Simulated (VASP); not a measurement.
# Band-edge properties of TlCl (Pm-3m), part 2 of 2

Wanted: where the band edges of TlCl lie, how heavy the carriers are and how strain moves the gap. The start is a cell from a database of measured crystal structures.

VASP 6.6.1, plane waves and PAW; the level of theory is named at each step.

So far, least gap on mesh and path (eV): step 3 (bands on a dense mesh, LDA) 1.84; step 5 (bands with spin-orbit coupling, LDA, spin-orbit coupling) 1.49; step 8 (bands on the mesh of the strain series, LDA) 1.84.

The database entry behind the starting cell differs from later determinations by our own check (0.1 to 0.3 % short, probably kX units), so it need not match the best structure at ambient conditions.

**10. Bands of the strained cell, strain hydrostatic -0.5 %**

The gap is read at the strained, relaxed geometry.

INCAR reads:

```
SYSTEM = TlCl
PREC = Accurate
ENCUT = 400
EDIFF = 1E-06
NELM = 100
ISMEAR = 0
SIGMA = 0.02
LREAL = .FALSE.
ALGO = Normal
GGA = CA
NBANDS = 22
LORBIT = 11
LWAVE = .FALSE.
LCHARG = .FALSE.
KPAR = 4
ISIF = 2
```

POSCAR reads:

```
TlCl
1.0
    3.8148300000      0.0000000000      0.0000000000
    0.0000000000      3.8148300000      0.0000000000
    0.0000000000      0.0000000000      3.8148300000
Tl Cl
1 1
Direct
    0.0000000000      0.0000000000      0.0000000000
    0.5000000000      0.5000000000      0.5000000000
```

KPOINTS reads:

```
Automatic mesh
0
Gamma
8 8 8
0 0 0
```

KPOINTS_OPT reads:

```
Line mode
16
Line-mode
Reciprocal
  0.00000000   0.00000000   0.00000000 GAMMA
  0.00000000   0.50000000   0.00000000 X

  0.00000000   0.50000000   0.00000000 X
  0.50000000   0.50000000   0.00000000 M

  0.50000000   0.50000000   0.00000000 M
  0.00000000   0.00000000   0.00000000 GAMMA

  0.00000000   0.00000000   0.00000000 GAMMA
  0.50000000   0.50000000   0.50000000 R

  0.50000000   0.50000000   0.50000000 R
  0.00000000   0.50000000   0.00000000 X

  0.50000000   0.50000000   0.00000000 M
  0.50000000   0.50000000   0.50000000 R
```

PAW data sets: Tl_d and Cl (LDA family, release 64).

On the command line:

```sh
mpirun -np 4 vasp_std
```

Run time: 8 s. Hardware: 4 MPI ranks of Intel Xeon 6975P-C (Granite Rapids), shared host; peak memory 0.65 GiB; 26 s of CPU time.

This step gave:

```yaml
bands: 22
fermi_energy: 2.769 eV
pressure: -2.888 GPa
least_gap_on_mesh_and_path: 1.805 eV
least_direct_gap_on_mesh_and_path: 1.805 eV
```

The electronic bands at the labelled points (eV, zero at the valence-band top; v1 is the highest filled band, c1 the lowest empty one):

```tsv
point	v4	v3	v2	v1	c1	c2	c3	c4
Γ	-4.72	-1.61	-1.61	-1.61	7.57	7.57	7.70	7.70
0.47 of the way	-5.17	-1.41	-1.41	-1.16	4.50	7.10	7.10	7.89
X	-5.66	-1.14	-1.14	0.00	1.80	6.38	6.38	8.51
0.53 of the way	-5.00	-2.45	-1.21	-1.12	3.43	5.21	7.21	9.06
M	-3.51	-3.17	-3.17	-1.10	4.73	4.73	8.19	8.35
0.47 of the way	-5.06	-2.51	-1.23	-0.54	3.77	5.36	7.14	9.22
Γ	-4.72	-1.61	-1.61	-1.61	7.57	7.57	7.70	7.70
0.53 of the way	-4.69	-2.11	-2.11	-0.78	4.40	4.40	5.23	10.58
R	-2.23	-2.11	-2.11	-2.11	2.25	2.25	2.25	12.66
0.47 of the way	-4.33	-2.37	-1.73	-1.44	3.54	3.60	5.88	10.35
X	-5.66	-1.14	-1.14	0.00	1.80	6.38	6.38	8.51
jump to M	-3.51	-3.17	-3.17	-1.10	4.73	4.73	8.19	8.35
0.47 of the way	-3.08	-2.76	-2.76	-1.60	3.58	3.58	4.89	9.78
R	-2.23	-2.11	-2.11	-2.11	2.25	2.25	2.25	12.66
```

Of the projections kept (Tl, Cl), the largest for each band there; the rest of the weight can lie on other orbitals:

```tsv
point	v4	v3	v2	v1	c1	c2	c3	c4
Γ	Tl 0.86	Cl 0.96	Cl 0.96	Cl 0.96	Tl 1.00	Tl 1.00	Tl 0.79	Tl 0.79
X	Tl 0.75	Cl 0.98	Cl 0.98	Cl 0.64	Tl 0.79	Tl 1.00	Tl 1.00	-
M	Tl 1.00	Cl 0.89	Cl 0.89	Cl 1.00	Tl 0.54	Tl 0.54	Tl 0.59	Tl 1.00
Γ	Tl 0.86	Cl 0.96	Cl 0.96	Cl 0.96	Tl 1.00	Tl 1.00	Tl 0.79	Tl 0.79
R	Tl 1.00	Cl 0.94	Cl 0.94	Cl 0.94	Tl 1.00	Tl 1.00	Tl 1.00	Cl 0.68
X	Tl 0.75	Cl 0.98	Cl 0.98	Cl 0.64	Tl 0.79	Tl 1.00	Tl 1.00	-
```

On this path the gap is direct, 1.80 eV, with the valence top at X and the conduction bottom at X.

**11. Strained cell, atoms relaxed, strain hydrostatic 0.5 %**

Edit INCAR of step 10 so:

```diff
@@ -10,3 +10,3 @@
 GGA = CA
-NBANDS = 22
+NBANDS = 16
 LORBIT = 11
@@ -15,2 +15,5 @@
 KPAR = 4
+IBRION = 2
+NSW = 30
 ISIF = 2
+EDIFFG = -0.003
```

POSCAR reads:

```
TlCl
1.0
    3.8531700000      0.0000000000      0.0000000000
    0.0000000000      3.8531700000      0.0000000000
    0.0000000000      0.0000000000      3.8531700000
Tl Cl
1 1
Direct
    0.0000000000      0.0000000000      0.0000000000
    0.5000000000      0.5000000000      0.5000000000
```

KPOINTS is that of step 10.

On the command line:

```sh
mpirun -np 4 vasp_std
```

Run time: 3 s. Hardware: 4 MPI ranks; peak memory 0.55 GiB.

The forces vanish from the start, and no atom moves.

**12. Bands of the strained cell, strain hydrostatic 0.5 %**

Edit INCAR of step 11 so:

```diff
@@ -10,3 +10,3 @@
 GGA = CA
-NBANDS = 16
+NBANDS = 22
 LORBIT = 11
@@ -15,5 +15,2 @@
 KPAR = 4
-IBRION = 2
-NSW = 30
 ISIF = 2
-EDIFFG = -0.003
```

POSCAR is that of step 11.

KPOINTS is that of step 11.

KPOINTS_OPT is that of step 10.

On the command line:

```sh
mpirun -np 4 vasp_std
```

It took 7.8 s on 4 MPI ranks; peak memory 0.64 GiB; 26 s of CPU time.

Electronic bands along the path, in eV, zero at the valence-band top; v1 is the highest filled band, c1 the lowest empty one:

```tsv
point	v4	v3	v2	v1	c1	c2	c3	c4
Γ	-4.65	-1.47	-1.47	-1.47	7.58	7.58	7.58	7.64
0.53 of the way	-5.12	-1.23	-1.23	-0.94	4.01	6.92	6.92	8.06
X	-5.48	-1.03	-1.03	0.00	1.88	6.37	6.37	8.62
0.47 of the way	-4.98	-2.09	-1.01	-0.90	3.18	5.34	6.99	9.11
M	-3.46	-2.96	-2.96	-0.98	4.71	4.71	8.19	8.23
0.47 of the way	-4.91	-2.32	-1.11	-0.50	3.80	5.32	7.09	9.27
Γ	-4.65	-1.47	-1.47	-1.47	7.58	7.58	7.58	7.64
0.47 of the way	-4.74	-1.89	-1.89	-0.50	4.88	4.88	5.09	10.33
R	-2.26	-1.96	-1.96	-1.96	2.36	2.36	2.36	12.50
0.47 of the way	-4.19	-2.19	-1.59	-1.37	3.57	3.67	5.82	10.30
X	-5.48	-1.03	-1.03	0.00	1.88	6.37	6.37	8.62
jump to M	-3.46	-2.96	-2.96	-0.98	4.71	4.71	8.19	8.23
0.47 of the way	-3.04	-2.57	-2.57	-1.46	3.62	3.62	4.89	9.74
R	-2.26	-1.96	-1.96	-1.96	2.36	2.36	2.36	12.50
```

Of the projections kept (Tl, Cl), the largest for each band there; the rest of the weight can lie on other orbitals:

```tsv
point	v4	v3	v2	v1	c1	c2	c3	c4
Γ	Tl 0.87	Cl 0.97	Cl 0.97	Cl 0.97	Tl 0.80	Tl 0.80	Tl 0.80	Tl 1.00
X	Tl 0.76	Cl 0.98	Cl 0.98	Cl 0.65	Tl 0.80	Tl 1.00	Tl 1.00	-
M	Tl 1.00	Cl 0.89	Cl 0.89	Cl 1.00	Tl 0.54	Tl 0.54	Tl 0.59	Tl 1.00
Γ	Tl 0.87	Cl 0.97	Cl 0.97	Cl 0.97	Tl 0.80	Tl 0.80	Tl 0.80	Tl 1.00
R	Tl 1.00	Cl 0.95	Cl 0.95	Cl 0.95	Tl 1.00	Tl 1.00	Tl 1.00	Cl 0.69
X	Tl 0.76	Cl 0.98	Cl 0.98	Cl 0.65	Tl 0.80	Tl 1.00	Tl 1.00	-
```

The path shows a direct gap of 1.88 eV (valence top at X, conduction bottom at X).

**13. Strained cell, atoms relaxed, strain along x -0.5 %**

Edit INCAR of step 12 so:

```diff
@@ -10,3 +10,3 @@
 GGA = CA
-NBANDS = 22
+NBANDS = 16
 LORBIT = 11
@@ -15,2 +15,5 @@
 KPAR = 4
+IBRION = 2
+NSW = 30
 ISIF = 2
+EDIFFG = -0.003
```

POSCAR reads:

```
TlCl
1.0
    3.8148300000      0.0000000000      0.0000000000
    0.0000000000      3.8340000000      0.0000000000
    0.0000000000      0.0000000000      3.8340000000
Tl Cl
1 1
Direct
    0.0000000000      0.0000000000      0.0000000000
    0.5000000000      0.5000000000      0.5000000000
```

KPOINTS is that of step 12.

On the command line:

```sh
mpirun -np 4 vasp_std
```

Wall time 5 s (4 MPI ranks); peak memory 0.64 GiB.

The run keeps the 16 symmetry operations of its start, so it cannot find a distortion of lower symmetry.

The forces vanish from the start, and no atom moves.

**14. Bands of the strained cell, strain along x -0.5 %**

Edit INCAR of step 13 so:

```diff
@@ -10,3 +10,3 @@
 GGA = CA
-NBANDS = 16
+NBANDS = 22
 LORBIT = 11
@@ -15,5 +15,2 @@
 KPAR = 4
-IBRION = 2
-NSW = 30
 ISIF = 2
-EDIFFG = -0.003
```

POSCAR is that of step 13.

KPOINTS is that of step 13.

KPOINTS_OPT reads:

```
Line mode
16
Line-mode
Reciprocal
  0.00000000   0.00000000   0.00000000 GAMMA
  0.00000000   0.00000000   0.50000000 X

  0.00000000   0.00000000   0.50000000 X
  0.00000000   0.50000000   0.50000000 M

  0.00000000   0.50000000   0.50000000 M
  0.00000000   0.00000000   0.00000000 GAMMA

  0.00000000   0.00000000   0.00000000 GAMMA
  0.50000000   0.00000000   0.00000000 Z

  0.50000000   0.00000000   0.00000000 Z
  0.50000000   0.00000000   0.50000000 R

  0.50000000   0.00000000   0.50000000 R
  0.50000000   0.50000000   0.50000000 A

  0.50000000   0.50000000   0.50000000 A
  0.50000000   0.00000000   0.00000000 Z

  0.00000000   0.00000000   0.50000000 X
  0.50000000   0.00000000   0.50000000 R

  0.00000000   0.50000000   0.50000000 M
  0.50000000   0.50000000   0.50000000 A
```

On the command line:

```sh
mpirun -np 4 vasp_std
```

It took 13 s on 4 MPI ranks; peak memory 0.83 GiB.

Within 0.02 Å the cell has space group Pm-3m; at a tight tolerance a small distortion makes it P4/mmm.

**15. Strained cell, atoms relaxed, strain along x 0.5 %**

Edit INCAR of step 14 so:

```diff
@@ -10,3 +10,3 @@
 GGA = CA
-NBANDS = 22
+NBANDS = 16
 LORBIT = 11
@@ -15,2 +15,5 @@
 KPAR = 4
+IBRION = 2
+NSW = 30
 ISIF = 2
+EDIFFG = -0.003
```

Edit POSCAR of step 14 so:

```diff
@@ -2,3 +2,3 @@
 1.0
-    3.8148300000      0.0000000000      0.0000000000
+    3.8531700000      0.0000000000      0.0000000000
     0.0000000000      3.8340000000      0.0000000000
```

KPOINTS is that of step 14.

On the command line:

```sh
mpirun -np 4 vasp_std
```

Elapsed: 5 s, on 4 MPI ranks; peak memory 0.64 GiB; 16 s of CPU time.

The forces vanish from the start, and no atom moves.

**16. Bands of the strained cell, strain along x 0.5 %**

Edit INCAR of step 15 so:

```diff
@@ -10,3 +10,3 @@
 GGA = CA
-NBANDS = 16
+NBANDS = 22
 LORBIT = 11
@@ -15,5 +15,2 @@
 KPAR = 4
-IBRION = 2
-NSW = 30
 ISIF = 2
-EDIFFG = -0.003
```

POSCAR is that of step 15.

KPOINTS is that of step 15.

KPOINTS_OPT is that of step 14.

On the command line:

```sh
mpirun -np 4 vasp_std
```

The job ended after 13 s (4 MPI ranks; peak memory 0.81 GiB; 43 s of CPU time).

The run ends at a pressure of -3.32 GPa.

**17. Deformation of the gap**

This step: gap under strain, LDA; plane waves and PAW (VASP 6.6.1).

The slopes are differences of the gaps above.

This step runs nothing: it gathers the runs above.

Linear strain along the axis, or along all three; slopes differ where strain splits an edge or moves it to another point. Gap under strain:

```tsv
strain	gap at -0.5 % (eV)	gap unstrained (eV)	gap at +0.5 % (eV)	slope under compression (eV per unit strain)	slope under tension (eV per unit strain)
hydrostatic	1.805	1.842	1.877	7.4	7.12
along x	1.806	1.842	1.837	7.2	-0.88
```

**18. Orbitals for bands with HSE06**

This step: PBE; plane waves and PAW (Tl_d, Cl) (VASP 6.6.1).

The hybrid starts from PBE orbitals, which saves many expensive cycles.

INCAR reads:

```
SYSTEM = TlCl
PREC = Accurate
ENCUT = 400
EDIFF = 1E-05
NELM = 100
ISMEAR = 0
SIGMA = 0.02
LREAL = .FALSE.
ALGO = Normal
GGA = PE
NBANDS = 16
LORBIT = 11
LWAVE = .TRUE.
LCHARG = .FALSE.
KPAR = 4
```

Edit POSCAR of step 16 so:

```diff
@@ -2,3 +2,3 @@
 1.0
-    3.8531700000      0.0000000000      0.0000000000
+    3.8340000000      0.0000000000      0.0000000000
     0.0000000000      3.8340000000      0.0000000000
```

KPOINTS reads:

```
Automatic mesh
0
Gamma
4 4 4
0 0 0
```

On the command line:

```sh
mpirun -np 4 vasp_std
```

Run time: 2 s. Hardware: 4 MPI ranks; peak memory 0.56 GiB.

The PAW data sets were made with LDA, a small mismatch for this functional.

A gap read on the k-mesh alone can miss the band edges.

This step gave:

| Quantity | Value |
| --- | --- |
| bands | 16 |
| irreducible k-points | 10 |
| symmetry operations | 48 |
| free energy (TOTEN) | -5.994 eV |
| Fermi energy | 2.857 eV |
| pressure | 1.190 GPa |
| conduction bottom at k | 0.5, 0, 0 |
| least direct gap at k | 0.5, 0, 0 |
| gap on the k-mesh | 2.080 eV |
| least direct gap on the k-mesh | 2.080 eV |

At this level the gap is 2.08 eV on the k-mesh of the self-consistent run, which can miss the band edges.

**19. Bands with HSE06**

This step: HSE06; plane waves and PAW (Tl_d, Cl) (VASP 6.6.1).

A quarter of screened exact exchange corrects much of the semilocal gap error; its cost forces a coarser mesh.

INCAR reads:

```
SYSTEM = TlCl
PREC = Accurate
ENCUT = 400
EDIFF = 1E-06
NELM = 100
ISMEAR = 0
SIGMA = 0.02
LREAL = .FALSE.
ALGO = Normal
LHFCALC = .TRUE.
AEXX = 0.25
GGA = PE
HFSCREEN = 0.2
LASPH = .TRUE.
NBANDS = 16
PRECFOCK = Fast
LORBIT = 11
LWAVE = .FALSE.
LCHARG = .FALSE.
KPAR = 4
ISIF = 2
```

POSCAR is that of step 18.

KPOINTS is that of step 18.

KPOINTS_OPT reads:

```
Line mode
8
Line-mode
Reciprocal
  0.00000000   0.00000000   0.00000000 GAMMA
  0.00000000   0.50000000   0.00000000 X

  0.00000000   0.50000000   0.00000000 X
  0.50000000   0.50000000   0.00000000 M

  0.50000000   0.50000000   0.00000000 M
  0.00000000   0.00000000   0.00000000 GAMMA

  0.00000000   0.00000000   0.00000000 GAMMA
  0.50000000   0.50000000   0.50000000 R

  0.50000000   0.50000000   0.50000000 R
  0.00000000   0.50000000   0.00000000 X

  0.50000000   0.50000000   0.00000000 M
  0.50000000   0.50000000   0.50000000 R
```

The run starts from files that an earlier step left in the folder.

On the command line:

```sh
mpirun -np 4 vasp_std
```

Run time: 67 s. Hardware: 4 MPI ranks; peak memory 1 GiB; 3.9 min of CPU time.

The k-mesh is coarse for exact exchange; levels may shift by about 0.1 eV on a finer one.

This step gave:

| Quantity | Value |
| --- | --- |
| SCF cycles | 9 |
| free energy (TOTEN) | -7.209 eV |
| Fermi energy | 2.369 eV |
| pressure | 0.8606 GPa |
| least gap on mesh and path | 2.863 eV |
| least direct gap on mesh and path | 2.863 eV |
| valence top at k | 0, 0.5, 0 |
| least direct gap at k | 0, 0.5, 0 |

Electronic bands along the path, in eV, zero at the valence-band top; v1 is the highest filled band, c1 the lowest empty one:

```tsv
point	v4	v3	v2	v1	c1	c2	c3	c4
Γ	-4.71	-1.90	-1.90	-1.90	8.77	8.77	9.00	9.00
0.43 of the way	-5.22	-1.73	-1.73	-1.35	5.89	8.46	8.46	9.06
X	-5.91	-1.45	-1.45	0.00	2.86	7.62	7.62	9.79
0.57 of the way	-5.07	-2.80	-1.41	-1.38	4.63	6.27	8.60	10.30
M	-3.44	-3.44	-3.38	-1.39	5.84	5.84	9.42	9.70
0.57 of the way	-5.21	-2.53	-1.62	-0.67	5.43	6.82	8.41	10.16
Γ	-4.71	-1.90	-1.90	-1.90	8.77	8.77	9.00	9.00
0.43 of the way	-5.06	-2.30	-2.30	-0.56	6.28	6.28	6.28	11.45
R	-2.46	-2.46	-2.46	-2.03	3.33	3.33	3.33	14.10
0.57 of the way	-4.96	-2.45	-1.89	-1.13	4.47	5.36	7.89	11.23
X	-5.91	-1.45	-1.45	0.00	2.86	7.62	7.62	9.79
jump to M	-3.44	-3.44	-3.38	-1.39	5.84	5.84	9.42	9.70
0.43 of the way	-3.10	-3.10	-2.98	-1.85	4.79	4.79	6.39	10.84
R	-2.46	-2.46	-2.46	-2.03	3.33	3.33	3.33	14.10
```

Of the projections kept (Tl, Cl), the largest for each band there; the rest of the weight can lie on other orbitals:

```tsv
point	v4	v3	v2	v1	c1	c2	c3	c4
Γ	Tl 0.88	Cl 0.97	Cl 0.97	Cl 0.97	Tl 1.00	Tl 1.00	Tl 0.81	Tl 0.81
X	Tl 0.70	Cl 0.98	Cl 0.98	Cl 0.60	Tl 0.80	Tl 1.00	Tl 1.00	-
M	Cl 0.91	Cl 0.91	Tl 1.00	Cl 1.00	Tl 0.58	Tl 0.58	Tl 0.58	Tl 1.00
Γ	Tl 0.88	Cl 0.97	Cl 0.97	Cl 0.97	Tl 1.00	Tl 1.00	Tl 0.81	Tl 0.81
R	Cl 0.95	Cl 0.95	Cl 0.95	Tl 1.00	Tl 1.00	Tl 1.00	Tl 1.00	Cl 0.69
X	Tl 0.70	Cl 0.98	Cl 0.98	Cl 0.60	Tl 0.80	Tl 1.00	Tl 1.00	-
```

At this level the gap is 2.86 eV.

**20. Results**

* gap, LDA: 1.84 eV
* gap with spin-orbit coupling: 1.49 eV
* gap, HSE06 without spin-orbit coupling: 2.86 eV
* electron masses, over edge bands and x, y, z, with spin-orbit coupling: 0.31 to 0.31 electron masses
* hole masses, over edge bands and x, y, z, with spin-orbit coupling: 0.23 to 0.57 electron masses
* mean electronic dielectric constant: 5.64

In this Pm-3m structure, which need not be the stable phase, the LDA gap is 1.84 eV and direct. Spin-orbit coupling changes the gap by -0.35 eV. HSE06, on a coarser mesh, gives 2.86 eV, 1.02 eV more. The two step lengths give masses within 1 % of each other, so the edges are near parabolic along x, y and z; other directions were not tested. Stretching all axes by 0.5 % moves the gap by +36 meV. Where a small direct gap sets a mass, a semilocal functional that makes the gap too small makes the mass too light; phonons, excitons and temperature are left out.

[Lines on the potential files, build, host, timing and source positions are cut from VASP's logs without a mark.]

[Logs are printed without paths, hosts, clocks, repeated set-up lines and the standing remarks that a program may print on its own settings, such as how far it seeks lower states.]

[Hosts, paths, dates, database ids (printed as entryN), source tags and the programs' standing remarks are cut or masked in the printed files.]

[In band tables of VASP the shares of atoms and orbitals are scaled to a sum of 1 inside the atoms' spheres.]
